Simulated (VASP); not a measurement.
# KMnF3 (Pm-3m) in VASP: a series of runs

Runs on KMnF3. Level: r2SCAN. Tasks: single point.

Everything below comes from runs of VASP 6.6.1. Logs are shortened: lines on timing, memory, paths and dates and some standing lists are left out, and cuts for length are marked.

**1. The cell of the first run**

It takes space group Pm-3m (No. 221, cubic). The conventional cell has a = 4.187 Å, b = 4.187 Å, c = 4.187 Å, α = 90.00°, β = 90.00°, γ = 90.00°. K (site symmetry m-3m) has 12 F at 2.96 Å and 8 Mn at 3.63 Å within 3.9 Å. Mn (site symmetry m-3m) has 6 F at 2.09 Å within 2.8 Å. F (site symmetry 4/mmm) has 2 Mn at 2.09 Å within 2.8 Å.

**2. Single point, r2SCAN, collinear spin, ferromagnetic start**

The input, POSCAR:

```
KMnF3
1.0
    4.1869000000      0.0000000000      0.0000000000
    0.0000000000      4.1869000000      0.0000000000
    0.0000000000      0.0000000000      4.1869000000
K Mn F
1 1 3
Direct
    0.5000000000      0.5000000000      0.5000000000
    0.0000000000      0.0000000000      0.0000000000
    0.5000000000      0.0000000000      0.0000000000
    0.0000000000      0.5000000000      0.0000000000
    0.0000000000      0.0000000000      0.5000000000
```

The input, INCAR.step1:

```
SYSTEM = KMnF3
ALGO = Normal
EDIFF = 1E-4
ENCUT = 520
GGA = PE
ISMEAR = 0
ISPIN = 2
LASPH = .True.
LCHARG = .False.
LMAXMIX = 4
LREAL = .False.
LWAVE = .True.
MAGMOM = 0 4.65 0 0 0
NBANDS = 34
NELM = 150
PREC = Accurate
SIGMA = 0.02
```

The input, INCAR.step2:

```
SYSTEM = KMnF3
ALGO = Normal
EDIFF = 1E-7
ENCUT = 520
ISIF = 2
ISMEAR = 0
ISPIN = 2
ISTART = 1
LASPH = .True.
LCHARG = .False.
LMAXMIX = 4
LMIXTAU = .True.
LORBIT = 11
LREAL = .False.
LWAVE = .False.
MAGMOM = 0 4.65 0 0 0
METAGGA = R2SCAN
NBANDS = 34
NELM = 150
PREC = Accurate
SIGMA = 0.02
```

The input, KPOINTS:

```
k-points
0
Gamma
  8 8 8
  0 0 0
```

Potentials or basis: VASP PAW PBE potentials, release 64 (K_sv, Mn_pv, F).

Command:

```sh
cat potpaw_PBE.64/K_sv/POTCAR potpaw_PBE.64/Mn_pv/POTCAR potpaw_PBE.64/F/POTCAR > POTCAR
cp INCAR.step1 INCAR
mpirun -np 1 vasp_std > vasp.out
cp INCAR.step2 INCAR
mpirun -np 1 vasp_std > vasp.out
```

OUTCAR:

```text
SYSTEM = KMnF3
   EDIFF = 1E-7
   ENCUT = 520
   ISIF = 2
   ISMEAR = 0
   ISPIN = 2
   ISTART = 1
   LASPH = .True.
   LORBIT = 11
   LREAL = .False.
   METAGGA = R2SCAN
   NELM = 150
   PREC = Accurate

 ion  position               nearest neighbor table
   1  0.500  0.500  0.500-
   2  0.000  0.000  0.000-   3 2.09   4 2.09   5 2.09   5 2.09   4 2.09   3 2.09
   3  0.500  0.000  0.000-   2 2.09   2 2.09
   4  0.000  0.500  0.000-   2 2.09   2 2.09
   5  0.000  0.000  0.500-   2 2.09   2 2.09

  LATTYP: Found a simple cubic cell.
 ALAT       =     4.1869000000

  Lattice vectors:

 A1 = (   4.1869000000,   0.0000000000,   0.0000000000)
 A2 = (   0.0000000000,   4.1869000000,   0.0000000000)
 A3 = (   0.0000000000,   0.0000000000,   4.1869000000)

Analysis of symmetry for initial positions (statically):
=====================================================================
 Subroutine PRICEL returns:
 Original cell was already a primitive cell.

 Routine SETGRP: Setting up the symmetry group for a
 simple cubic supercell.

 Subroutine GETGRP returns: Found 48 space group operations
 (whereof 48 operations were pure point group operations)
 out of a pool of 48 trial point group operations.

The static configuration has the point symmetry O_h .

Analysis of symmetry for dynamics (positions and initial velocities):
=====================================================================
 Subroutine PRICEL returns:
 Original cell was already a primitive cell.

 Routine SETGRP: Setting up the symmetry group for a
 simple cubic supercell.

 Subroutine GETGRP returns: Found 48 space group operations
 (whereof 48 operations were pure point group operations)
 out of a pool of 48 trial point group operations.

The dynamic configuration has the point symmetry O_h .

Analysis of structural, dynamic, and magnetic symmetry:
=====================================================================
 Subroutine PRICEL returns:
 Original cell was already a primitive cell.

 Routine SETGRP: Setting up the symmetry group for a
 simple cubic supercell.

 Subroutine GETGRP returns: Found 48 space group operations
 (whereof 48 operations were pure point group operations)
 out of a pool of 48 trial point group operations.

The overall configuration has the point symmetry O_h .

 Subroutine INISYM returns: Found 48 space group operations
 (whereof 48 operations are pure point group operations),
 and found     1 'primitive' translations

----------------------------------------------------------------------------------------

                                     Primitive cell

  volume of cell :      73.3969

  direct lattice vectors                    reciprocal lattice vectors
     4.186900000  0.000000000  0.000000000     0.238840192  0.000000000  0.000000000
     0.000000000  4.186900000  0.000000000     0.000000000  0.238840192  0.000000000
     0.000000000  0.000000000  4.186900000     0.000000000  0.000000000  0.238840192

  length of vectors
     4.186900000  4.186900000  4.186900000     0.238840192  0.238840192  0.238840192

  position of ions in fractional coordinates (direct lattice)
     0.500000000  0.500000000  0.500000000
     0.000000000  0.000000000  0.000000000
     0.500000000  0.000000000  0.000000000
     0.000000000  0.500000000  0.000000000
     0.000000000  0.000000000  0.500000000

  ion indices of the primitive-cell ions
   primitive index   ion index
                 1           1
                 2           2
                 3           3
                 4           4
                 5           5

----------------------------------------------------------------------------------------

 KPOINTS: k-points

Automatic generation of k-mesh.
 Grid dimensions read from file:
 generate k-points for:    8    8    8

 Generating k-lattice:

  Cartesian coordinates                     Fractional coordinates (reciprocal lattice)
     0.029855024  0.000000000  0.000000000     0.125000000  0.000000000  0.000000000
     0.000000000  0.029855024  0.000000000     0.000000000  0.125000000  0.000000000
     0.000000000  0.000000000  0.029855024     0.000000000  0.000000000  0.125000000

  Length of vectors
     0.029855024  0.029855024  0.029855024

  Shift w.r.t. Gamma in fractional coordinates (k-lattice)
     0.000000000  0.000000000  0.000000000

 Subroutine IBZKPT returns following result:
 ===========================================

 Found     35 irreducible k-points:

 Following reciprocal coordinates:
            Coordinates               Weight
  0.000000  0.000000  0.000000      1.000000
  0.125000  0.000000  0.000000      6.000000
  0.250000  0.000000  0.000000      6.000000
  0.375000  0.000000  0.000000      6.000000
  0.500000  0.000000  0.000000      3.000000
  0.125000  0.125000  0.000000     12.000000
[... 16 lines left out ...]
  0.375000  0.375000  0.125000     24.000000
  0.500000  0.375000  0.125000     24.000000
 [... further k-points ...]
   k-points           NKPTS =     35   k-points in BZ     NKDIM =     35   number of bands    NBANDS=     34
   number of dos      NEDOS =    301   number of ions     NIONS =      5
   total plane-waves  NPLWV =  32768
   dimension x,y,z NGX =    32 NGY =   32 NGZ =   32
   dimension x,y,z NGXF=    64 NGYF=   64 NGZF=   64
   ions per type =               1   1   3
   NGX,Y,Z   is equivalent  to a cutoff of  12.71, 12.71, 12.71 a.u.
   NGXF,Y,Z  is equivalent  to a cutoff of  25.41, 25.41, 25.41 a.u.
 SYSTEM =  KMnF3
   PREC   = accura    normal or accurate (medium, high low for compatibility)
   ISTART =      1    job   : 0-new  1-cont  2-samecut
   ICHARG =      0    charge: 1-file 2-atom 10-const
   ISPIN  =      2    spin polarized calculation?
   LNONCOLLINEAR =      F non collinear calculations
   LSORBIT =      F    spin-orbit coupling
   LASPH  =      T    aspherical Exc in radial PAW
   ENCUT  =  520.0 eV  38.22 Ry    6.18 a.u.   7.78  7.78  7.78*2*pi/ulx,y,z
   NELM   =    150;   NELMIN=  2; NELMDL=  0     # of ELM steps
   EDIFF  = 0.1E-06   stopping-criterion for ELM
   LREAL  =      F    real-space projection
   EDIFFG = 0.1E-05   stopping-criterion for IOM
   NSW    =      0    number of steps for IOM
   IBRION =     -1    ionic relax: 0-MD 1-quasi-New 2-CG
   NFREE  =      0    steps in history (QN), initial steepest desc. (CG)
   ISIF   =      2    stress and relaxation
   ISYM   =      2    0-nonsym 1-usesym 2-fastsym
   POTIM  = 0.5000    time-step for ionic-motion
   TEBEG  =    0.0;   TEEND  =   0.0 temperature during run
   PSTRESS=    0.0 pullay stress
   NELECT =      43.0000    total number of electrons
   NUPDOWN=      -1.0000    fix difference up-down
   EMIN   =  10.00;   EMAX   =-10.00  energy-range for DOS
   EFERMI =   0.00;   METHOD = LEGACY
   ISMEAR =     0;   SIGMA  =   0.02  broadening in eV -4-tet -1-fermi 0-gaus
   EFERMI_NEDOS =   21; number of points for ismear=-14 and -15
   IALGO  =     38    algorithm
   IMIX   =      4    mixing-type and parameters
     AMIX     =   0.40;   BMIX     =  1.00
     AMIX_MAG =   1.60;   BMIX_MAG =  1.00
  volume/ion in A,a.u.               =      14.68        99.06
  Fermi-wavevector in a.u.,A,eV,Ry     =   1.369846  2.588633 25.531032  1.876478
  Thomas-Fermi vector in A             =   2.495685
   LORBIT       =     11    0 simple, 1 ext, 2 COOP (PROOUT), +10 PAW based schemes
   METAGGA = R2SCAN    functional components
   LHFCALC =     F    Hartree Fock is set to
   AEXX    =    0.0000 exact exchange contribution
   IVDW    =     0    specifies the selected vdW correction
   LEPSILON=     F    determine dielectric tensor
   LRPA    =     F    only Hartree local field effects (RPA)
 spin polarized calculation
 Gauss-broadening in eV      SIGMA  =   0.02
  energy-cutoff  :      520.00
  volume of cell :       73.40
 maximum number of plane-waves:      2000
 NGX is ok and might be reduce to    32
   NGX = 15   NGY = 15   NGZ = 15

 number of electron      42.9999947 magnetization       4.9999986

 Free energy of the ion-electron system (eV)
  ---------------------------------------------------
  ext. energy  EPLUGINS =         0.00000000
  ---------------------------------------------------
  free energy    TOTEN  =       -45.10192871 eV

  energy without entropy =      -45.10192871  energy(sigma->0) =      -45.10192871

 E-fermi :   2.7200     XC(G=0):  -9.9773

 val. band max:        2.5908965364   @ k =   0.5000   0.5000   0.5000
 cond. band min:       4.6250706949   @ k =   0.0000   0.0000   0.0000
 fundamental gap:      2.0341741585
 Fermi energy:         2.7200175591

 spin component 1

 k-point     1 :       0.0000    0.0000    0.0000
  band No.  band energies     occupation
      1     -49.6058      1.00000
      2     -49.6058      1.00000
      3     -49.6058      1.00000
      4     -29.1337      1.00000
      5     -23.2282      1.00000
      6     -22.8244      1.00000
[... 853 lines left out ...]
     32      12.6390      0.00000
     33      12.6775      0.00000

 [... further k-points ...]

 spin component 2

 k-point     1 :       0.0000    0.0000    0.0000
  band No.  band energies     occupation
      1     -43.0958      1.00000
      2     -43.0958      1.00000
      3     -43.0958      1.00000
      4     -29.1344      1.00000
      5     -23.0652      1.00000
      6     -22.6567      1.00000
[... 853 lines left out ...]
     32      13.0245      0.00000
     33      14.1052      0.00000

 [... further k-points ...]

 [bands above 33 left out]

------------------------ aborting loop because EDIFF is reached ----------------------------------------

  FORCE on cell =-STRESS in cart. coord.  units (eV):
  Direction    XX          YY          ZZ          XY          YZ          ZX
  --------------------------------------------------------------------------------------
  -------------------------------------------------------------------------------------
  Total       -0.0003218     -0.0003218     -0.0003218      0.0000000      0.0000000      0.0000000
  in kB       -0.0070249     -0.0070249     -0.0070249      0.0000000      0.0000000      0.0000000
  external PRESSURE =      -0.0070249 kB  Pullay stress =       0.0000000 kB

 VOLUME and BASIS-vectors are now :
 -----------------------------------------------------------------------------
  energy-cutoff  :      520.00
  volume of cell :       73.40
      direct lattice vectors                 reciprocal lattice vectors
     4.186900000  0.000000000  0.000000000     0.238840192  0.000000000  0.000000000
     0.000000000  4.186900000  0.000000000     0.000000000  0.238840192  0.000000000
     0.000000000  0.000000000  4.186900000     0.000000000  0.000000000  0.238840192

 POSITION                                       TOTAL-FORCE (eV/Angst)
 -----------------------------------------------------------------------------------
      2.09345      2.09345      2.09345         0.000000      0.000000      0.000000
      0.00000      0.00000      0.00000         0.000000      0.000000      0.000000
      2.09345      0.00000      0.00000         0.000000      0.000000      0.000000
      0.00000      2.09345      0.00000         0.000000      0.000000      0.000000
      0.00000      0.00000      2.09345         0.000000      0.000000      0.000000
 -----------------------------------------------------------------------------------
    total drift:                                0.000000      0.000000     -0.000000

  FREE ENERGIE OF THE ION-ELECTRON SYSTEM (eV)
  ---------------------------------------------------
  free  energy   TOTEN  =       -45.1019287107 eV

  energy  without entropy=      -45.1019287107  energy(sigma->0) =      -45.10192871

 total charge

# of ion       s       p       d       tot
------------------------------------------
    1        1.954   5.676   0.017   7.646
    2        0.175   6.154   4.966  11.295
    3        1.736   4.394   0.000   6.130
    4        1.736   4.394   0.000   6.130
    5        1.736   4.394   0.000   6.130
--------------------------------------------------
tot          7.337  25.013   4.982  37.332

 magnetization (x)

# of ion       s       p       d       tot
------------------------------------------
    1       -0.000  -0.000   0.000  -0.001
    2        0.022   0.022   4.577   4.622
    3        0.007   0.055   0.000   0.062
    4        0.007   0.055   0.000   0.062
    5        0.007   0.055   0.000   0.062
--------------------------------------------------
tot          0.042   0.186   4.578   4.806
```

Run time: 6.8 min. Hardware: 1 thread of Intel Xeon Platinum 8488C (Sapphire Rapids), shared host; peak memory 0.3 GiB.

What came out:

```yaml
Free_energy: -45.1019 eV
Pressure: 0.0 GPa
Band_gap_on_the_k_mesh: 2.03 eV (least direct gap 3.42 eV)
Net_moment: 5.00 μB per cell
Site_moments: K -0.00; Mn +4.62; F +0.06 μB
Valence_electrons_inside_the_program's_atomic_spheres: K 7.65; Mn 11.29; F 6.13
```

Levels at points of the mesh, in eV from the valence-band top:
Spin up:
| k point | band 22 | band 23 | band 24 | band 25 | band 26 | band 27 |
| --- | --- | --- | --- | --- | --- | --- |
| (0.00, 0.00, 0.00) | -2.75 | -2.15 | -2.15 | 2.03 | 5.80 | 5.80 |
| (0.50, 0.00, 0.00) | -2.18 | -2.15 | -1.07 | 5.05 | 5.16 | 6.65 |
| (0.50, 0.50, 0.00) | -1.89 | -1.70 | 0.00 | 6.00 | 6.99 | 7.36 |
| (0.50, 0.50, 0.50) | -1.87 | 0.00 | 0.00 | 5.86 | 5.86 | 5.86 |
Spin down:
```tsv
k point	band 16	band 17	band 18	band 19	band 20	band 21	band 22	band 23
(0.00, 0.00, 0.00)	-5.29	-5.09	-5.09	-5.09	2.73	2.89	2.89	2.89
(0.50, 0.00, 0.00)	-5.58	-5.46	-5.23	-5.23	2.97	3.43	3.43	3.87
(0.50, 0.50, 0.00)	-5.68	-5.53	-5.53	-4.78	3.42	3.42	3.79	4.02
(0.50, 0.50, 0.50)	-6.35	-4.77	-4.77	-4.77	3.82	3.82	3.82	5.46
```

Caveat: the PAW data sets were made with another functional, which shifts forces and pressure a little; a cell with one magnetic atom can't hold antiferromagnetic order, which such compounds often take.

**3. Single point, r2SCAN, collinear spin, ferromagnetic start**

POSCAR is that of step 2.

The input, INCAR.step1:

```
PREC = Accurate ; ENCUT = 520
ISMEAR = 1 ; SIGMA = 0.02
LREAL = False ; LASPH = True
NELM = 150 ; ISPIN = 2
MAGMOM = 0 4.65 0 0 0 ; LMAXMIX = 4
NBANDS = 34 ; GGA = PE
ALGO = Normal ; EDIFF = 1E-4
LWAVE = True ; LCHARG = False
```

The input, INCAR.step2:

```
PREC = Accurate ; ENCUT = 520
EDIFF = 1E-6 ; ISMEAR = 1
SIGMA = 0.02 ; LREAL = False
LASPH = True ; NELM = 150
ALGO = Normal ; ISIF = 2
LWAVE = False ; LCHARG = False
ISPIN = 2 ; MAGMOM = 0 4.65 0 0 0
LORBIT = 11 ; LMAXMIX = 4
METAGGA = R2SCAN ; LMIXTAU = True
NBANDS = 34 ; ISTART = 1
```

The input, KPOINTS:

```
regular mesh
0
Gamma
  8 8 8
```

Potentials or basis: VASP PAW PBE potentials, release 64 (K_sv, Mn_pv, F).

Command:

```sh
cat potpaw_PBE.64/K_sv/POTCAR potpaw_PBE.64/Mn_pv/POTCAR potpaw_PBE.64/F/POTCAR > POTCAR
cp INCAR.step1 INCAR
mpirun -np 1 vasp_std > vasp.out
cp INCAR.step2 INCAR
mpirun -np 1 vasp_std > vasp.out
```

It took 5.5 min on 1 thread of Intel Xeon Platinum 8488C (Sapphire Rapids), shared host; peak memory 0.3 GiB.

Results (log left out):

```
Free energy                                           : -45.1019 eV
Pressure                                              : 0.0 GPa
Band gap on the k mesh                                : 2.03 eV (least direct gap 3.42 eV)
Net moment                                            : 5.00 μB per cell
Site moments                                          : K -0.00; Mn +4.62; F +0.06 μB
Valence electrons inside the program's atomic spheres : K 7.65; Mn 11.29; F 6.13
```

Levels at points of the mesh, in eV from the valence-band top:
Spin up:
```tsv
k point	band 20	band 21	band 22	band 23	band 24	band 25	band 26	band 27	band 28	band 29
(0.00, 0.00, 0.00)	-2.75	-2.75	-2.75	-2.15	-2.15	2.03	5.80	5.80	8.29	8.29
(0.50, 0.00, 0.00)	-2.73	-2.18	-2.18	-2.15	-1.07	5.05	5.16	6.65	8.15	8.15
(0.50, 0.50, 0.00)	-2.17	-2.17	-1.89	-1.70	0.00	5.99	6.99	7.36	7.36	8.53
(0.50, 0.50, 0.50)	-1.87	-1.87	-1.87	0.00	0.00	5.86	5.86	5.86	8.98	9.11
```
Spin down:
| k point | band 16 | band 17 | band 18 | band 19 | band 20 | band 21 | band 22 | band 23 |
| --- | --- | --- | --- | --- | --- | --- | --- | --- |
| (0.00, 0.00, 0.00) | -5.29 | -5.09 | -5.09 | -5.09 | 2.73 | 2.89 | 2.89 | 2.89 |
| (0.50, 0.00, 0.00) | -5.58 | -5.46 | -5.23 | -5.23 | 2.97 | 3.43 | 3.43 | 3.87 |
| (0.50, 0.50, 0.00) | -5.68 | -5.53 | -5.53 | -4.78 | 3.42 | 3.42 | 3.79 | 4.02 |
| (0.50, 0.50, 0.50) | -6.35 | -4.77 | -4.77 | -4.77 | 3.82 | 3.82 | 3.82 | 5.46 |

Caveat: the PAW data sets were made with another functional, which shifts forces and pressure a little; a cell with one magnetic atom can't hold antiferromagnetic order, which such compounds often take. r2SCAN opens gaps a little over a GGA but as a rule still falls short of measured ones.
